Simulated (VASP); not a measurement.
# MgAl3 (I4/mmm) in VASP: notebook, part 2 of 2

VASP 6.6.1. Earlier steps stand in the parts before.

**3. Single point, r2SCAN**

This run uses another cell than the first one, of 18.16 Å³/atom.

POSCAR reads:

```
MgAl3
1.0
   -2.0812069582      2.0812069582      4.1923692735
    2.0812069582     -2.0812069582      4.1923692735
    2.0812069582      2.0812069582     -4.1923692735
Mg Al
1 3
Direct
    0.0000000000      0.0000000000      0.0000000000
    0.5000000000      0.5000000000      0.0000000000
    0.2500000000      0.7500000000      0.5000000000
    0.7500000000      0.2500000000      0.5000000000
```

INCAR.step1 reads:

```
SYSTEM = MgAl3
ALGO = Normal ; EDIFF = 1E-4
ENCUT = 520 ; GGA = PE
ISMEAR = 1 ; LASPH = .True.
LCHARG = .False. ; LREAL = .False.
LWAVE = .True. ; NBANDS = 14
NELM = 100 ; PREC = Accurate
SIGMA = 0.1
```

INCAR.step2 reads:

```
SYSTEM = MgAl3
ALGO = Normal ; EDIFF = 1E-7
ENCUT = 520 ; ISIF = 2
ISMEAR = 1 ; ISTART = 1
LASPH = .True. ; LCHARG = .False.
LMIXTAU = .True. ; LREAL = .False.
LWAVE = .False. ; METAGGA = R2SCAN
NBANDS = 14 ; NELM = 100
PREC = Accurate ; SIGMA = 0.1
```

KPOINTS reads:

```
k-points
0
Gamma
  8 8 8
  0 0 0
```

Potentials or basis: VASP PAW PBE potentials, release 64 (Mg, Al).

Launch:

```
cat potpaw_PBE.64/Mg/POTCAR potpaw_PBE.64/Al/POTCAR > POTCAR
cp INCAR.step1 INCAR
mpirun -np 1 vasp_std > vasp.out
cp INCAR.step2 INCAR
mpirun -np 1 vasp_std > vasp.out
```

OUTCAR:

```text
SYSTEM = MgAl3
   EDIFF = 1E-7
   ENCUT = 520
   ISIF = 2
   ISMEAR = 1
   ISTART = 1
   LASPH = .True.
   LREAL = .False.
   METAGGA = R2SCAN
   NELM = 100
   PREC = Accurate

 ion  position               nearest neighbor table
   1  0.000  0.000  0.000-   2 2.94   2 2.94   2 2.94   2 2.94   4 2.95   3 2.95   4 2.95   3 2.95
                             4 2.95   4 2.95   3 2.95   3 2.95
   2  0.500  0.500  0.000-   1 2.94   1 2.94   1 2.94   1 2.94   4 2.95   3 2.95   4 2.95   4 2.95
                             3 2.95   3 2.95   4 2.95   3 2.95
   3  0.250  0.750  0.500-   4 2.94   4 2.94   4 2.94   4 2.94   2 2.95   1 2.95   2 2.95   2 2.95
                             1 2.95   1 2.95   2 2.95   1 2.95
   4  0.750  0.250  0.500-   3 2.94   3 2.94   3 2.94   3 2.94   2 2.95   1 2.95   2 2.95   1 2.95
                             2 2.95   2 2.95   1 2.95   1 2.95

  LATTYP: Found a body centered tetragonal cell.
 ALAT       =     4.1624139164
 C/A-ratio  =     2.0143932620

  Lattice vectors:

 A1 = (  -2.0812069582,   2.0812069582,   4.1923692735)
 A2 = (   2.0812069582,  -2.0812069582,   4.1923692735)
[... 198 lines left out ...]
      9       7.2654     -0.00000
     10       7.2746     -0.00000
     11       9.6584      0.00000
     12      12.1116      0.00000
     13      12.7360      0.00000
     14      12.7360      0.00000
[... 377 lines left out ...]
      1      -1.2694      2.00000
      2      -0.7372      2.00000
      3       3.0496      2.00000
      4       3.0569      2.00000
      5       3.4125      2.00000
      6       4.2485      2.00000
      7       7.5796     -0.00000
      8       8.0370     -0.00000
      9      11.6700      0.00000
     10      11.7392      0.00000
     11      12.1328      0.00000
     12      12.8601      0.00000
     13      15.5300      0.00000
     14      15.5907      0.00000

 [... further k-points ...]

------------------------ aborting loop because EDIFF is reached ----------------------------------------

  FORCE on cell =-STRESS in cart. coord.  units (eV):
  Direction    XX          YY          ZZ          XY          YZ          ZX
  --------------------------------------------------------------------------------------
  -------------------------------------------------------------------------------------
  Total       -1.4178391     -1.4178391     -1.7955885      0.0000000     -0.0000000      0.0000000
  in kB      -31.2742910    -31.2742910    -39.6065793      0.0000000     -0.0000000      0.0000000
  external PRESSURE =     -34.0517204 kB  Pullay stress =       0.0000000 kB

 VOLUME and BASIS-vectors are now :
 -----------------------------------------------------------------------------
  energy-cutoff  :      520.00
  volume of cell :       72.64
      direct lattice vectors                 reciprocal lattice vectors
    -2.081206958  2.081206958  4.192369273     0.000000000  0.240245209  0.119264303
     2.081206958 -2.081206958  4.192369273     0.240245209  0.000000000  0.119264303
     2.081206958  2.081206958 -4.192369273     0.240245209  0.240245209  0.000000000

 POSITION                                       TOTAL-FORCE (eV/Angst)
 -----------------------------------------------------------------------------------
      0.00000      0.00000      0.00000         0.000000      0.000000      0.000000
      0.00000      0.00000      4.19237         0.000000      0.000000      0.000000
      2.08121      0.00000      2.09618        -0.000000      0.000000      0.000000
      0.00000      2.08121      2.09618         0.000000     -0.000000     -0.000000
 -----------------------------------------------------------------------------------
    total drift:                                0.000000     -0.000000     -0.000000

  FREE ENERGIE OF THE ION-ELECTRON SYSTEM (eV)
  ---------------------------------------------------
  free  energy   TOTEN  =       -24.2710905961 eV

  energy  without entropy=      -24.2713528192  energy(sigma->0) =      -24.27117800
```

Run time: 2.1 min. Hardware: 1 thread of Intel Xeon 6975P-C (Granite Rapids), shared host; peak memory 0.28 GiB.

What came out:

* Free energy: -24.2711 eV
* Pressure: -3.4 GPa
* Band gap on the k mesh: zero (an odd number of electrons rules out a gap without spin polarisation)

Levels at points of the mesh, in eV from the Fermi level:
| k point | band 1 | band 2 | band 3 | band 4 | band 5 | band 6 | band 7 | band 8 | band 9 | band 10 |
| --- | --- | --- | --- | --- | --- | --- | --- | --- | --- | --- |
| (0.00, 0.00, 0.00) | -10.58 | -2.47 | -1.23 | -0.67 | -0.67 | 0.18 | 0.18 | 0.50 | 1.03 | 1.04 |
| (0.50, 0.00, 0.00) | -8.06 | -7.51 | -3.41 | -3.34 | -0.10 | 0.63 | 1.58 | 2.23 | 4.23 | 4.91 |
| (0.50, 0.50, 0.00) | -6.25 | -6.13 | -4.30 | -4.25 | -3.89 | -2.73 | 1.46 | 2.20 | 3.17 | 3.88 |
| (0.50, 0.50, 0.50) | -8.68 | -8.01 | -2.32 | -2.32 | -1.41 | -0.25 | 5.61 | 5.78 | 5.78 | 6.00 |

Caveat: the cell stands under tension; the PAW data sets were made with another functional, which shifts forces and pressure a little.

**4. Single point, r2SCAN**

This run uses another cell than the first one, of 18.62 Å³/atom.

POSCAR reads:

```
MgAl3
1.0
   -2.0986237258      2.0986237258      4.2274534927
    2.0986237258     -2.0986237258      4.2274534927
    2.0986237258      2.0986237258     -4.2274534927
Mg Al
1 3
Direct
    0.0000000000      0.0000000000      0.0000000000
    0.5000000000      0.5000000000      0.0000000000
    0.2500000000      0.7500000000      0.5000000000
    0.7500000000      0.2500000000      0.5000000000
```

INCAR.step1 reads:

```
SYSTEM = MgAl3
  PREC = Accurate
  ENCUT = 520
  ISMEAR = 1
  SIGMA = 0.1
  LREAL = .False.
  LASPH = .True.
  NELM = 60
  NBANDS = 14
  GGA = PE
  ALGO = Normal
  EDIFF = 1E-4
  LWAVE = .True.
  LCHARG = .False.
```

INCAR.step2 reads:

```
SYSTEM = MgAl3
  PREC = Accurate
  ENCUT = 520
  EDIFF = 1E-6
  ISMEAR = 1
  SIGMA = 0.1
  LREAL = .False.
  LASPH = .True.
  NELM = 60
  ALGO = Normal
  ISIF = 2
  LWAVE = .False.
  LCHARG = .False.
  METAGGA = R2SCAN
  LMIXTAU = .True.
  NBANDS = 14
  ISTART = 1
```

KPOINTS reads:

```
regular mesh
0
Gamma
  8 8 8
  0 0 0
```

Launch:

```
cat potpaw_PBE.64/Mg/POTCAR potpaw_PBE.64/Al/POTCAR > POTCAR
cp INCAR.step1 INCAR
mpirun -np 1 vasp_std > vasp.out
cp INCAR.step2 INCAR
mpirun -np 1 vasp_std > vasp.out
```

Wall time 1.9 min (1 thread of Intel Xeon 6975P-C (Granite Rapids), shared host); peak memory 0.28 GiB.

It converged, with:

```
Free energy            : -24.2236 eV
Pressure               : -4.8 GPa
Band gap on the k mesh : zero (an odd number of electrons rules out a gap without spin polarisation)
```

Stress tensor (GPa, compression positive):
```
-4.55  0.00  0.00
 0.00 -4.55  0.00
 0.00  0.00 -5.34
```

Levels at points of the mesh, in eV from the Fermi level:
```csv
k point,band 3,band 4,band 5,band 6,band 7,band 8
"(0.00, 0.00, 0.00)",-1.25,-0.65,-0.65,0.19,0.19,0.53
"(0.50, 0.00, 0.00)",-3.38,-3.28,-0.09,0.63,1.52,2.18
"(0.50, 0.50, 0.00)",-4.28,-4.16,-3.82,-2.71,1.45,2.19
"(0.50, 0.50, 0.50)",-2.28,-2.28,-1.42,-0.24,5.49,5.76
```

Caveat: the cell stands under tension; the PAW data sets were made with another functional, which shifts forces and pressure a little.

**5. Summary**

```tsv
cell	gap on the mesh (eV)	pressure (GPa)
a = 5.079 Å, angles 132.1, 132.1, 70.1°, 4 atoms	none	-1.8
a = 5.122 Å, angles 132.1, 132.1, 70.1°, 4 atoms	none	-3.4
a = 5.165 Å, angles 132.1, 132.1, 70.1°, 4 atoms	none	-4.8
```

Alike in all rows: task single point; level r2SCAN; potentials or basis VASP PAW PBE potentials, release 64 (Mg, Al); no spin polarisation; k mesh 8 × 8 × 8; cutoff (eV) 520; smearing methfessel-paxton 0.1 eV.

Caveats: the PAW data sets were made with another functional, which shifts forces and pressure a little; the cell stands under tension (at least some runs).

Total energies depend on the potentials used, so only differences within one code and one set of settings carry meaning.
